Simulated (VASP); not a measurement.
# La4C8N (a cell with a defect) in VASP: single point with r2SCAN

Aim: the single point of La4C8N (a cell with a defect) with r2SCAN.

Program: VASP 6.6.1. These are calculated values, not measurements. Logs are shortened: lines on timing, memory, paths and dates and some standing lists are left out, and cuts for length are marked.

### Step 1. The cell of the first run

The cell holds a defect, 13 atoms: a = 8.611 Å, b = 8.611 Å, c = 4.305 Å, α = 125.63°, β = 125.63°, γ = 80.50°.

### Step 2. Single point, r2SCAN

File POSCAR:

```
La4C8N
1.0
   -3.9340000000      3.9340000000      6.5720000000
    3.9340000000     -3.9340000000      6.5720000000
    1.9670000000      1.9670000000     -3.2860000000
La C N
4 8 1
Direct
    0.0000000000      0.0000000000      0.0000000000
    0.0000000000      0.5000000000      0.0000000000
    0.5000000000      0.0000000000      0.0000000000
    0.5000000000      0.5000000000      0.0000000000
    0.2015000000      0.2015000000      0.0000000000
    0.2985000000      0.2985000000      0.0000000000
    0.2015000000      0.7015000000      0.0000000000
    0.2985000000      0.7985000000      0.0000000000
    0.7015000000      0.2015000000      0.0000000000
    0.7985000000      0.2985000000      0.0000000000
    0.7015000000      0.7015000000      0.0000000000
    0.7985000000      0.7985000000      0.0000000000
    0.1250000000      0.3750000000      0.5000000000
```

File INCAR.step1:

```
SYSTEM = La4C8N
PREC = Accurate
ENCUT = 580
ISMEAR = -1
SIGMA = 0.01
LREAL = .FALSE.
LASPH = .TRUE.
NELM = 200
NBANDS = 52
GGA = PE
ALGO = Normal
EDIFF = 1E-5
LWAVE = .TRUE.
LCHARG = .FALSE.
GGA_COMPAT = .FALSE.
LMAXMIX = 6
```

File INCAR.step2:

```
SYSTEM = La4C8N
PREC = Accurate
ENCUT = 580
EDIFF = 1E-6
ISMEAR = -1
SIGMA = 0.01
LREAL = .FALSE.
LASPH = .TRUE.
NELM = 200
ALGO = Normal
ISIF = 2
LWAVE = .FALSE.
LCHARG = .TRUE.
METAGGA = R2SCAN
LMIXTAU = .TRUE.
LELF = .TRUE.
LVHAR = .TRUE.
NBANDS = 52
ISTART = 1
GGA_COMPAT = .FALSE.
LMAXMIX = 6
```

File KPOINTS:

```
Automatic mesh
0
G
  2 2 5
  0 0 0
```

Potentials or basis: VASP PAW PBE potentials, release 64 (La, C, N).

Launch:

```console
cat potpaw_PBE.64/La/POTCAR potpaw_PBE.64/C/POTCAR potpaw_PBE.64/N/POTCAR > POTCAR
cp INCAR.step1 INCAR
mpirun -np 1 vasp_std > vasp.out
cp INCAR.step2 INCAR
mpirun -np 1 vasp_std > vasp.out
```

OUTCAR:

```text
SYSTEM = La4C8N
   PREC = Accurate
   ENCUT = 580
   EDIFF = 1E-6
   ISMEAR = -1
   LREAL = .FALSE.
   LASPH = .TRUE.
   NELM = 200
   ISIF = 2
   METAGGA = R2SCAN
   ISTART = 1

 ion  position               nearest neighbor table
   1  0.000  0.000  0.000-  13 2.56  12 2.65   5 2.65   7 2.85   8 2.85   9 2.85  10 2.85   6 2.85
                             5 2.85  11 2.85  12 2.85
   2  0.000  0.500  0.000-  13 2.56  13 2.56   7 2.65  10 2.65   7 2.85   8 2.85  11 2.85  12 2.85
                             5 2.85   9 2.85  10 2.85   6 2.85
   3  0.500  0.000  0.000-   8 2.65   9 2.65   5 2.85   6 2.85   9 2.85  10 2.85  11 2.85  12 2.85
                             7 2.85   8 2.85
   4  0.500  0.500  0.000-  13 2.56  11 2.65   6 2.65   7 2.85   8 2.85   9 2.85  10 2.85  12 2.85
                             5 2.85   6 2.85  11 2.85
   5  0.202  0.202  0.000-   6 1.27   1 2.65   2 2.85   3 2.85   4 2.85   1 2.85
   6  0.298  0.298  0.000-   5 1.27   4 2.65   3 2.85   4 2.85   2 2.85   1 2.85
   7  0.202  0.702  0.000-   8 1.27   2 2.65   3 2.85   4 2.85   1 2.85   2 2.85
   8  0.298  0.798  0.000-   7 1.27   3 2.65   3 2.85   4 2.85   1 2.85   2 2.85
   9  0.702  0.202  0.000-  10 1.27   3 2.65   2 2.85   4 2.85   1 2.85   3 2.85
  10  0.798  0.298  0.000-   9 1.27   2 2.65   2 2.85   4 2.85   1 2.85   3 2.85
  11  0.702  0.702  0.000-  12 1.27   4 2.65   3 2.85   1 2.85   2 2.85   4 2.85
  12  0.798  0.798  0.000-  11 1.27   1 2.65   2 2.85   3 2.85   1 2.85   4 2.85
  13  0.125  0.375  0.500-   2 2.56   4 2.56   1 2.56   2 2.56

  Warning from LATTYP: Got some problem with cell dimensions!
  Tried to take original basis but could not verify dimensions!
  LATTYP: Found a base centered monoclinic cell.
 ALAT       =     8.6106849902
 B/A-ratio  =     1.2922354402
 C/A-ratio  =     0.5000000000
 COS(beta)  =    -0.1650637835

  Lattice vectors:

 A1 = (  -1.9670000000,   5.9010000000,   3.2860000000)
 A2 = (   5.9010000000,  -1.9670000000,   3.2860000000)
 A3 = (   1.9670000000,   1.9670000000,  -3.2860000000)

Analysis of symmetry for initial positions (statically):
=====================================================================
 Subroutine PRICEL returns:
 Original cell was already a primitive cell.

 Routine SETGRP: Setting up the symmetry group for a
 base centered monoclinic supercell.

 Subroutine GETGRP returns: Found  2 space group operations
 (whereof  1 operations were pure point group operations)
 out of a pool of  4 trial point group operations.

The static configuration has the point symmetry C_1 .
 The point group associated with its full space group is C_2 .

Analysis of symmetry for dynamics (positions and initial velocities):
=====================================================================
 Subroutine PRICEL returns:
 Original cell was already a primitive cell.

 Routine SETGRP: Setting up the symmetry group for a
 base centered monoclinic supercell.

 Subroutine GETGRP returns: Found  2 space group operations
 (whereof  1 operations were pure point group operations)
 out of a pool of  4 trial point group operations.

The dynamic configuration has the point symmetry C_1 .
 The point group associated with its full space group is C_2 .

 Subroutine INISYM returns: Found  2 space group operations
 (whereof  1 operations are pure point group operations),
 and found     1 'primitive' translations

----------------------------------------------------------------------------------------

                                     Primitive cell

  volume of cell :     203.4212

  direct lattice vectors                    reciprocal lattice vectors
    -3.934000000  3.934000000  6.572000000     0.000000000  0.127097102  0.076080341
     3.934000000 -3.934000000  6.572000000     0.127097102  0.000000000  0.076080341
     1.967000000  1.967000000 -3.286000000     0.254194204  0.254194204  0.000000000

  length of vectors
     8.610684990  8.610684990  4.305342495     0.148127957  0.148127957  0.359484891

  position of ions in fractional coordinates (direct lattice)
     0.000000000  0.000000000  0.000000000
     1.000000000  0.500000000  0.000000000
     0.500000000  1.000000000  0.000000000
     0.500000000  0.500000000  0.000000000
     0.201500000  0.201500000  0.000000000
     0.298500000  0.298500000  0.000000000
     0.201500000  0.701500000  0.000000000
     0.298500000  0.798500000  0.000000000
     0.701500000  0.201500000  0.000000000
     0.798500000  0.298500000  0.000000000
     0.701500000  0.701500000  0.000000000
     0.798500000  0.798500000  0.000000000
     0.125000000  0.375000000  0.500000000

  ion indices of the primitive-cell ions
   primitive index   ion index
                 1           1
                 2           2
                 3           3
                 4           4
                 5           5
                 6           6
                 7           7
                 8           8
                 9           9
                10          10
                11          11
                12          12
                13          13

----------------------------------------------------------------------------------------

 KPOINTS: Automatic mesh

Automatic generation of k-mesh.
 Grid dimensions read from file:
 generate k-points for:    2    2    5

 Generating k-lattice:

  Cartesian coordinates                     Fractional coordinates (reciprocal lattice)
     0.000000000  0.063548551  0.038040170     0.500000000 -0.000000000  0.000000000
     0.063548551  0.000000000  0.038040170    -0.000000000  0.500000000  0.000000000
     0.050838841  0.050838841  0.000000000     0.000000000  0.000000000  0.200000000

  Length of vectors
     0.074063979  0.074063979  0.071896978

  Shift w.r.t. Gamma in fractional coordinates (k-lattice)
     0.000000000  0.000000000  0.000000000

 Subroutine IBZKPT returns following result:
 ===========================================

 Found      9 irreducible k-points:

 Following reciprocal coordinates:
            Coordinates               Weight
  0.000000  0.000000  0.000000      1.000000
  0.500000 -0.000000  0.000000      2.000000
  0.500000  0.500000  0.000000      1.000000
  0.000000  0.000000  0.200000      2.000000
  0.500000 -0.000000  0.200000      4.000000
  0.500000  0.500000  0.200000      2.000000
  0.000000  0.000000  0.400000      2.000000
  0.500000 -0.000000  0.400000      4.000000
  0.500000  0.500000  0.400000      2.000000
   k-points           NKPTS =      9   k-points in BZ     NKDIM =      9   number of bands    NBANDS=     52
   number of dos      NEDOS =    301   number of ions     NIONS =     13
   total plane-waves  NPLWV = 176400
   dimension x,y,z NGX =    70 NGY =   70 NGZ =   36
   dimension x,y,z NGXF=   140 NGYF=  140 NGZF=   72
   ions per type =               4   8   1
   NGX,Y,Z   is equivalent  to a cutoff of  13.51, 13.51, 13.90 a.u.
   NGXF,Y,Z  is equivalent  to a cutoff of  27.03, 27.03, 27.80 a.u.
 SYSTEM =  La4C8N
   PREC   = accura    normal or accurate (medium, high low for compatibility)
   ISTART =      1    job   : 0-new  1-cont  2-samecut
   ICHARG =      0    charge: 1-file 2-atom 10-const
   ISPIN  =      1    spin polarized calculation?
   LNONCOLLINEAR =      F non collinear calculations
   LSORBIT =      F    spin-orbit coupling
   LASPH  =      T    aspherical Exc in radial PAW
   ENCUT  =  580.0 eV  42.63 Ry    6.53 a.u.  16.91 16.91  8.45*2*pi/ulx,y,z
   NELM   =    200;   NELMIN=  2; NELMDL=  0     # of ELM steps
   EDIFF  = 0.1E-05   stopping-criterion for ELM
   LREAL  =      F    real-space projection
   EDIFFG = 0.1E-04   stopping-criterion for IOM
   NSW    =      0    number of steps for IOM
   IBRION =     -1    ionic relax: 0-MD 1-quasi-New 2-CG
   NFREE  =      0    steps in history (QN), initial steepest desc. (CG)
   ISIF   =      2    stress and relaxation
   ISYM   =      2    0-nonsym 1-usesym 2-fastsym
   POTIM  = 0.5000    time-step for ionic-motion
   TEBEG  =    0.0;   TEEND  =   0.0 temperature during run
   PSTRESS=    0.0 pullay stress
   NELECT =      81.0000    total number of electrons
   NUPDOWN=      -1.0000    fix difference up-down
   EMIN   =  10.00;   EMAX   =-10.00  energy-range for DOS
   EFERMI =   0.00;   METHOD = LEGACY
   ISMEAR =    -1;   SIGMA  =   0.01  broadening in eV -4-tet -1-fermi 0-gaus
   EFERMI_NEDOS =   21; number of points for ismear=-14 and -15
   IALGO  =     38    algorithm
   IMIX   =      4    mixing-type and parameters
     AMIX     =   0.40;   BMIX     =  1.00
     AMIX_MAG =   1.60;   BMIX_MAG =  1.00
  volume/ion in A,a.u.               =      15.65       105.60
  Fermi-wavevector in a.u.,A,eV,Ry     =   1.204401  2.275988 19.736361  1.450582
  Thomas-Fermi vector in A             =   2.340127
   LORBIT       =      0    0 simple, 1 ext, 2 COOP (PROOUT), +10 PAW based schemes
   METAGGA = R2SCAN    functional components
   LHFCALC =     F    Hartree Fock is set to
   AEXX    =    0.0000 exact exchange contribution
   IVDW    =     0    specifies the selected vdW correction
   LEPSILON=     F    determine dielectric tensor
   LRPA    =     F    only Hartree local field effects (RPA)
 non-spin polarized calculation
  energy-cutoff  :      580.00
  volume of cell :      203.42
 maximum number of plane-waves:      6475
 NGX is ok and might be reduce to    70
   NGX = 33   NGY = 33   NGZ = 17

 number of electron      81.0000001 magnetization

 Free energy of the ion-electron system (eV)
  ---------------------------------------------------
  ext. energy  EPLUGINS =         0.00000000
  ---------------------------------------------------
  free energy    TOTEN  =      -209.00966294 eV

  energy without entropy =     -209.00408687  energy(sigma->0) =     -209.00687490

 E-fermi :   7.5078     XC(G=0): -11.0309

 val. band max:        7.5051328802   @ k =   0.5000  -0.0000   0.2000
 cond. band min:       7.5105894769   @ k =   0.5000  -0.0000   0.4000
 fundamental gap:      0.0054565967
 Fermi energy:         7.5077716855

 k-point     1 :       0.0000    0.0000    0.0000
  band No.  band energies     occupation
      1     -26.1936      2.00000
      2     -25.7921      2.00000
      3     -25.7674      2.00000
      4     -25.4494      2.00000
      5     -10.8663      2.00000
      6     -10.6388      2.00000
[... 44 lines left out ...]
     51      10.3503      0.00000
     52      10.3972      0.00000

 k-point     2 :       0.5000   -0.0000    0.0000
  band No.  band energies     occupation
      1     -26.1910      2.00000
      2     -25.7830      2.00000
      3     -25.7762      2.00000
      4     -25.4532      2.00000
      5     -10.5262      2.00000
      6     -10.3552      2.00000
[... 44 lines left out ...]
     51      10.2904      0.00000
     52      10.3687      0.00000
[... 328 lines left out ...]
     51      10.2701      0.00000
     52      10.3697      0.00000

 k-point     9 :       0.5000    0.5000    0.4000
  band No.  band energies     occupation
      1     -26.1752      2.00000
      2     -25.7726      2.00000
      3     -25.7551      2.00000
      4     -25.4341      2.00000
      5     -10.5044      2.00000
      6     -10.2909      2.00000
[... 44 lines left out ...]
     51      10.2514      0.00000
     52      10.3014      0.00000

------------------------ aborting loop because EDIFF is reached ----------------------------------------

  FORCE on cell =-STRESS in cart. coord.  units (eV):
  Direction    XX          YY          ZZ          XY          YZ          ZX
  --------------------------------------------------------------------------------------
  -------------------------------------------------------------------------------------
  Total        3.7759650      3.7759650      5.6278403      0.0313881     -0.3139975     -0.3139833
  in kB       29.7400898     29.7400898     44.3257497      0.2472178     -2.4730933     -2.4729815
  external PRESSURE =      34.6019764 kB  Pullay stress =       0.0000000 kB

 VOLUME and BASIS-vectors are now :
 -----------------------------------------------------------------------------
  energy-cutoff  :      580.00
  volume of cell :      203.42
      direct lattice vectors                 reciprocal lattice vectors
    -3.934000000  3.934000000  6.572000000     0.000000000  0.127097102  0.076080341
     3.934000000 -3.934000000  6.572000000     0.127097102  0.000000000  0.076080341
     1.967000000  1.967000000 -3.286000000     0.254194204  0.254194204  0.000000000

 POSITION                                       TOTAL-FORCE (eV/Angst)
 -----------------------------------------------------------------------------------
      0.00000      0.00000      0.00000         1.233071      0.558378      0.990620
      1.96700     -1.96700      3.28600        -1.183323      1.183323      0.000000
     -1.96700      1.96700      3.28600         0.604291     -0.604291      0.000000
      0.00000      0.00000      6.57200        -0.558378     -1.233071     -0.990620
      0.00000      0.00000      2.64852        -1.362259     -0.140795     -1.468442
      0.00000      0.00000      3.92348         0.140795      1.362259      1.468442
      1.96700     -1.96700      5.93452         1.243837      0.074262     -0.523344
      1.96700     -1.96700      7.20948        -0.016156      0.200965      0.914608
     -1.96700      1.96700      5.93452        -0.200965      0.016156     -0.914608
     -1.96700      1.96700      7.20948        -0.074262     -1.243837      0.523344
      0.00000      0.00000      9.22052         0.108156     -0.078069      0.010144
      0.00000      0.00000     10.49548         0.078069     -0.108156     -0.010144
      1.96700      0.00000      1.64300        -0.012875      0.012875      0.000000
 -----------------------------------------------------------------------------------
    total drift:                               -0.002096      0.002096     -0.000000

  FREE ENERGIE OF THE ION-ELECTRON SYSTEM (eV)
  ---------------------------------------------------
  free  energy   TOTEN  =      -209.0096629382 eV

  energy  without entropy=     -209.0040868659  energy(sigma->0) =     -209.00687490
```

Wall time 14 min (1 thread of Intel Xeon Platinum 8488C (Sapphire Rapids), shared host); peak memory 0.49 GiB.

Results:

```yaml
Free_energy: -209.0097 eV
Pressure: 3.5 GPa
Largest_force: 2.008 eV/Å
Band_gap_on_the_k_mesh: zero (an odd number of electrons rules out a gap without spin polarisation)
```

Forces in eV/Å, atoms in the order of the input:
```
La   1.233  0.558  0.991
La  -1.183  1.183  0.000
La   0.604 -0.604  0.000
La  -0.558 -1.233 -0.991
C   -1.362 -0.141 -1.468
C    0.141  1.362  1.468
C    1.244  0.074 -0.523
C   -0.016  0.201  0.915
C   -0.201  0.016 -0.915
C   -0.074 -1.244  0.523
C    0.108 -0.078  0.010
C    0.078 -0.108 -0.010
N   -0.013  0.013  0.000
```

Caveat: the k points lie up to 0.45 Å⁻¹ apart, too coarse for converged energies and pressures of a metal; the PAW data sets were made with another functional, which shifts forces and pressure a little; spin-orbit coupling is left out, which moves the levels of the heavy elements.
